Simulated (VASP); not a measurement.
# ZrPbO3 (P4/mmm) in VASP: further runs, part 2 of 3

VASP 6.6.1.

### Step 4. Single point, r2SCAN (strain +0.030 along x and y, -0.030 along z)

Contents of POSCAR:

```
ZrPbO3
1.0
    4.2843367879      0.0000000000      0.0000000000
    0.0000000000      4.2843367879      0.0000000000
    0.0000000000      0.0000000000      4.0347637711
Zr Pb O
1 1 3
Direct
    0.0000000000      0.0000000000      0.0000000000
    0.5000000000      0.5000000000      0.5000000000
    0.5000000000      0.0000000000      0.0000000000
    0.0000000000      0.0000000000      0.5000000000
    0.0000000000      0.5000000000      0.0000000000
```

Contents of INCAR.step1:

```
  ALGO = Normal
  EDIFF = 1E-4
  ENCUT = 520
  GGA = PE
  ISMEAR = 0
  LASPH = True
  LCHARG = False
  LREAL = False
  LWAVE = True
  NBANDS = 30
  NELM = 80
  PREC = Accurate
  SIGMA = 0.05
```

Contents of INCAR.step2:

```
  ALGO = Normal
  EDIFF = 1E-7
  ENCUT = 520
  ISIF = 2
  ISMEAR = 0
  ISTART = 1
  LASPH = True
  LCHARG = False
  LMIXTAU = True
  LREAL = False
  LWAVE = False
  METAGGA = R2SCAN
  NBANDS = 30
  NELM = 80
  PREC = Accurate
  SIGMA = 0.05
```

Contents of KPOINTS:

```
k-points
0
Gamma
  6 6 6
```

Potentials or basis: VASP PAW PBE potentials, release 64 (Zr_sv, Pb_d, O).

Run with:

```
cat potpaw_PBE.64/Zr_sv/POTCAR potpaw_PBE.64/Pb_d/POTCAR potpaw_PBE.64/O/POTCAR > POTCAR
cp INCAR.step1 INCAR
mpirun -np 1 vasp_std > vasp.out
cp INCAR.step2 INCAR
mpirun -np 1 vasp_std > vasp.out
```

OUTCAR:

```text
EDIFF = 1E-7
   ENCUT = 520
   ISIF = 2
   ISMEAR = 0
   ISTART = 1
   LASPH = True
   LREAL = False
   METAGGA = R2SCAN
   NELM = 80
   PREC = Accurate

 ion  position               nearest neighbor table
   1  0.000  0.000  0.000-   4 2.02   4 2.02   5 2.14   3 2.14   5 2.14   3 2.14   2 3.64   2 3.64
                             2 3.64   2 3.64   2 3.64   2 3.64   2 3.64   2 3.64
   2  0.500  0.500  0.500-   3 2.94   5 2.94   3 2.94   5 2.94   3 2.94   3 2.94   5 2.94   5 2.94
                             4 3.03   4 3.03   4 3.03   4 3.03   1 3.64   1 3.64   1 3.64   1 3.64
   3  0.500  0.000  0.000-   1 2.14   1 2.14   2 2.94   2 2.94   2 2.94   2 2.94
   4  0.000  0.000  0.500-   1 2.02   1 2.02   2 3.03   2 3.03   2 3.03   2 3.03
   5  0.000  0.500  0.000-   1 2.14   1 2.14   2 2.94   2 2.94   2 2.94   2 2.94

  LATTYP: Found a simple tetragonal cell.
 ALAT       =     4.2843367879
 C/A-ratio  =     0.9417475728

  Lattice vectors:

 A1 = (   4.2843367879,   0.0000000000,   0.0000000000)
 A2 = (   0.0000000000,   4.2843367879,   0.0000000000)
 A3 = (   0.0000000000,   0.0000000000,   4.0347637711)

Analysis of symmetry for initial positions (statically):
=====================================================================
 Subroutine PRICEL returns:
 Original cell was already a primitive cell.

 Routine SETGRP: Setting up the symmetry group for a
 simple tetragonal supercell.

 Subroutine GETGRP returns: Found 16 space group operations
 (whereof 16 operations were pure point group operations)
 out of a pool of 16 trial point group operations.

The static configuration has the point symmetry D_4h.

Analysis of symmetry for dynamics (positions and initial velocities):
=====================================================================
 Subroutine PRICEL returns:
 Original cell was already a primitive cell.

 Routine SETGRP: Setting up the symmetry group for a
 simple tetragonal supercell.

 Subroutine GETGRP returns: Found 16 space group operations
 (whereof 16 operations were pure point group operations)
 out of a pool of 16 trial point group operations.

The dynamic configuration has the point symmetry D_4h.

 Subroutine INISYM returns: Found 16 space group operations
 (whereof 16 operations are pure point group operations),
 and found     1 'primitive' translations

----------------------------------------------------------------------------------------

                                     Primitive cell

  volume of cell :      74.0603

  direct lattice vectors                    reciprocal lattice vectors
     4.284336788  0.000000000  0.000000000     0.233408355  0.000000000  0.000000000
     0.000000000  4.284336788  0.000000000     0.000000000  0.233408355  0.000000000
     0.000000000  0.000000000  4.034763771     0.000000000  0.000000000  0.247845985

  length of vectors
     4.284336788  4.284336788  4.034763771     0.233408355  0.233408355  0.247845985

  position of ions in fractional coordinates (direct lattice)
     0.000000000  0.000000000  0.000000000
     0.500000000  0.500000000  0.500000000
     0.500000000  0.000000000  0.000000000
     0.000000000  0.000000000  0.500000000
     0.000000000  0.500000000  0.000000000
[... 34 lines left out ...]

 Following reciprocal coordinates:
            Coordinates               Weight
  0.000000  0.000000  0.000000      1.000000
  0.166667  0.000000  0.000000      4.000000
  0.333333  0.000000  0.000000      4.000000
  0.500000  0.000000  0.000000      2.000000
  0.166667  0.166667  0.000000      4.000000
  0.333333  0.166667  0.000000      8.000000
[... 16 lines left out ...]
  0.333333  0.000000  0.333333      8.000000
  0.500000  0.000000  0.333333      4.000000
 [... further k-points ...]
   k-points           NKPTS =     40   k-points in BZ     NKDIM =     40   number of bands    NBANDS=     30
   number of dos      NEDOS =    301   number of ions     NIONS =      5
   total plane-waves  NPLWV =  30720
   dimension x,y,z NGX =    32 NGY =   32 NGZ =   30
   dimension x,y,z NGXF=    64 NGYF=   64 NGZF=   60
   ions per type =               1   1   3
   NGX,Y,Z   is equivalent  to a cutoff of  12.42, 12.42, 12.36 a.u.
   NGXF,Y,Z  is equivalent  to a cutoff of  24.83, 24.83, 24.72 a.u.
 SYSTEM =  unknown system
   PREC   = accura    normal or accurate (medium, high low for compatibility)
   ISTART =      1    job   : 0-new  1-cont  2-samecut
   ICHARG =      0    charge: 1-file 2-atom 10-const
   ISPIN  =      1    spin polarized calculation?
   LNONCOLLINEAR =      F non collinear calculations
   LSORBIT =      F    spin-orbit coupling
   LASPH  =      T    aspherical Exc in radial PAW
   ENCUT  =  520.0 eV  38.22 Ry    6.18 a.u.   7.97  7.97  7.50*2*pi/ulx,y,z
   NELM   =     80;   NELMIN=  2; NELMDL=  0     # of ELM steps
   EDIFF  = 0.1E-06   stopping-criterion for ELM
   LREAL  =      F    real-space projection
   EDIFFG = 0.1E-05   stopping-criterion for IOM
   NSW    =      0    number of steps for IOM
   IBRION =     -1    ionic relax: 0-MD 1-quasi-New 2-CG
   NFREE  =      0    steps in history (QN), initial steepest desc. (CG)
   ISIF   =      2    stress and relaxation
   ISYM   =      2    0-nonsym 1-usesym 2-fastsym
   POTIM  = 0.5000    time-step for ionic-motion
   TEBEG  =    0.0;   TEEND  =   0.0 temperature during run
   PSTRESS=    0.0 pullay stress
   NELECT =      44.0000    total number of electrons
   NUPDOWN=      -1.0000    fix difference up-down
   EMIN   =  10.00;   EMAX   =-10.00  energy-range for DOS
   EFERMI =   0.00;   METHOD = LEGACY
   ISMEAR =     0;   SIGMA  =   0.05  broadening in eV -4-tet -1-fermi 0-gaus
   EFERMI_NEDOS =   21; number of points for ismear=-14 and -15
   IALGO  =     38    algorithm
   IMIX   =      4    mixing-type and parameters
     AMIX     =   0.40;   BMIX     =  1.00
     AMIX_MAG =   1.60;   BMIX_MAG =  1.00
  volume/ion in A,a.u.               =      14.81        99.96
  Fermi-wavevector in a.u.,A,eV,Ry     =   1.376250  2.600735 25.770300  1.894064
  Thomas-Fermi vector in A             =   2.501512
   LORBIT       =      0    0 simple, 1 ext, 2 COOP (PROOUT), +10 PAW based schemes
   METAGGA = R2SCAN    functional components
   LHFCALC =     F    Hartree Fock is set to
   AEXX    =    0.0000 exact exchange contribution
   IVDW    =     0    specifies the selected vdW correction
   LEPSILON=     F    determine dielectric tensor
   LRPA    =     F    only Hartree local field effects (RPA)
 non-spin polarized calculation
 Gauss-broadening in eV      SIGMA  =   0.05
  energy-cutoff  :      520.00
  volume of cell :       74.06
 maximum number of plane-waves:      2020
 NGX is ok and might be reduce to    32
   NGX = 15   NGY = 15   NGZ = 15

 number of electron      43.9999990 magnetization

 Free energy of the ion-electron system (eV)
  ---------------------------------------------------
  ext. energy  EPLUGINS =         0.00000000
  ---------------------------------------------------
  free energy    TOTEN  =      -110.21288217 eV

  energy without entropy =     -110.21288217  energy(sigma->0) =     -110.21288217

 E-fermi :   5.2477     XC(G=0): -11.4194

 val. band max:        4.9102347304   @ k =   0.5000   0.0000   0.5000
 cond. band min:       7.3571677001   @ k =   0.0000   0.0000   0.5000
 fundamental gap:      2.4469329697
 Fermi energy:         5.2476669879

 k-point     1 :       0.0000    0.0000    0.0000
  band No.  band energies     occupation
      1     -43.7468      2.00000
      2     -21.2399      2.00000
      3     -21.1419      2.00000
      4     -21.1419      2.00000
      5     -12.8638      2.00000
      6     -12.4270      2.00000
[... 781 lines left out ...]
     29      13.2952      0.00000
     30      17.0604      0.00000

 [... further k-points ...]

------------------------ aborting loop because EDIFF is reached ----------------------------------------

  FORCE on cell =-STRESS in cart. coord.  units (eV):
  Direction    XX          YY          ZZ          XY          YZ          ZX
  --------------------------------------------------------------------------------------
  -------------------------------------------------------------------------------------
  Total       -3.7287339     -3.7287339      2.6855859      0.0000000     -0.0000000      0.0000000
  in kB      -80.6652813    -80.6652813     58.0984187      0.0000000     -0.0000000      0.0000000
  external PRESSURE =     -34.4107146 kB  Pullay stress =       0.0000000 kB

 VOLUME and BASIS-vectors are now :
 -----------------------------------------------------------------------------
  energy-cutoff  :      520.00
  volume of cell :       74.06
      direct lattice vectors                 reciprocal lattice vectors
     4.284336788  0.000000000  0.000000000     0.233408355  0.000000000  0.000000000
     0.000000000  4.284336788  0.000000000     0.000000000  0.233408355  0.000000000
     0.000000000  0.000000000  4.034763771     0.000000000  0.000000000  0.247845985

 POSITION                                       TOTAL-FORCE (eV/Angst)
 -----------------------------------------------------------------------------------
      0.00000      0.00000      0.00000         0.000000      0.000000      0.000000
      2.14217      2.14217      2.01738         0.000000      0.000000      0.000000
      2.14217      0.00000      0.00000         0.000000      0.000000      0.000000
      0.00000      0.00000      2.01738         0.000000      0.000000      0.000000
      0.00000      2.14217      0.00000         0.000000      0.000000      0.000000
 -----------------------------------------------------------------------------------
    total drift:                                0.000000      0.000000     -0.000000

  FREE ENERGIE OF THE ION-ELECTRON SYSTEM (eV)
  ---------------------------------------------------
  free  energy   TOTEN  =      -110.2128821724 eV

  energy  without entropy=     -110.2128821724  energy(sigma->0) =     -110.21288217
```

It took 4.5 min on 1 thread of AMD EPYC 7R13 (Zen 3), shared host; peak memory 0.21 GiB.

Results:

* Free energy: -110.2129 eV
* Pressure: -3.4 GPa
* Band gap on the k mesh: 2.45 eV (least direct gap 2.46 eV)

Levels at points of the mesh, in eV from the valence-band top:
```tsv
k point	band 19	band 20	band 21	band 22	band 23	band 24	band 25	band 26
(0.00, 0.00, 0.00)	-0.92	-0.59	-0.59	-0.39	4.00	4.15	4.15	6.55
(0.50, 0.00, 0.00)	-1.32	-0.62	-0.42	-0.21	2.81	4.19	5.20	5.46
(0.50, 0.50, 0.00)	-1.78	-1.29	-0.71	-0.13	4.49	4.49	5.03	5.97
(0.00, 0.00, 0.50)	-1.24	-0.61	-0.61	-0.01	2.45	4.08	5.32	5.32
(0.50, 0.00, 0.50)	-1.95	-1.92	-1.04	0.00	4.50	4.58	4.95	5.93
(0.50, 0.50, 0.50)	-3.49	-0.15	-0.08	-0.08	5.80	5.96	5.96	7.11
```

Caveat: the cell differs from its parent crystal (strain +0.030 along x and y, -0.030 along z); the stress differs along the axes, from -8 to 6 GPa; the PAW data sets were made with another functional, which shifts forces and pressure a little; spin-orbit coupling is left out, which moves the levels of the heavy elements. A k mesh can miss the band edges.

### Step 5. Single point, r2SCAN (strain +0.015 along x and y, +0.000 along z)

POSCAR: that of step 4 with these lines changed.

```diff
@@ -2,5 +2,5 @@
 1.0
-    4.2843367879      0.0000000000      0.0000000000
-    0.0000000000      4.2843367879      0.0000000000
-    0.0000000000      0.0000000000      4.0347637711
+    4.2219435337      0.0000000000      0.0000000000
+    0.0000000000      4.2219435337      0.0000000000
+    0.0000000000      0.0000000000      4.1595502795
 Zr Pb O
```

Contents of INCAR.step1:

```
PREC = Accurate
ENCUT = 520
ISMEAR = 0
SIGMA = 0.05
LREAL = F
LASPH = T
NELM = 80
NBANDS = 30
GGA = PE
ALGO = Normal
EDIFF = 1E-4
LWAVE = T
LCHARG = F
```

Contents of INCAR.step2:

```
PREC = Accurate
ENCUT = 520
EDIFF = 1E-6
ISMEAR = 0
SIGMA = 0.05
LREAL = F
LASPH = T
NELM = 80
ALGO = Normal
ISIF = 2
LWAVE = F
LCHARG = F
METAGGA = R2SCAN
LMIXTAU = T
NBANDS = 30
ISTART = 1
```

Contents of KPOINTS:

```
Automatic mesh
0
Gamma
  6 6 6
```

Run with:

```
cat potpaw_PBE.64/Zr_sv/POTCAR potpaw_PBE.64/Pb_d/POTCAR potpaw_PBE.64/O/POTCAR > POTCAR
cp INCAR.step1 INCAR
mpirun -np 1 vasp_std > vasp.out
cp INCAR.step2 INCAR
mpirun -np 1 vasp_std > vasp.out
```

Wall time 4.3 min (1 thread of AMD EPYC 7R13 (Zen 3), shared host); peak memory 0.21 GiB.

Results (log left out):

```yaml
Free_energy: -110.3266 eV
Pressure: -4.5 GPa
Band_gap_on_the_k_mesh: 2.67 eV (least direct gap 2.76 eV)
```

Stress tensor (GPa, compression positive):
```
-5.54  0.00  0.00
 0.00 -5.54  0.00
 0.00  0.00 -2.42
```

Levels at points of the mesh, in eV from the valence-band top:
```
           k point  band 20  band 21  band 22  band 23  band 24  band 25
(0.00, 0.00, 0.00)    -0.52    -0.52    -0.48     4.09     4.13     4.13
(0.50, 0.00, 0.00)    -0.55    -0.50    -0.15     2.76     4.17     5.35
(0.50, 0.50, 0.00)    -1.55    -0.87    -0.03     4.67     4.67     4.77
(0.00, 0.00, 0.50)    -0.55    -0.55    -0.09     2.67     4.15     5.39
(0.50, 0.00, 0.50)    -1.71    -0.95     0.00     4.64     4.70     4.79
(0.50, 0.50, 0.50)    -0.06    -0.03    -0.03     5.92     5.94     5.94
```

Caveat: the cell differs from its parent crystal (strain +0.015 along x and y, +0.000 along z); the cell stands under tension; the PAW data sets were made with another functional, which shifts forces and pressure a little; spin-orbit coupling is left out, which moves the levels of the heavy elements. A k mesh can miss the band edges.

(Part 2 of 3 ends here.)
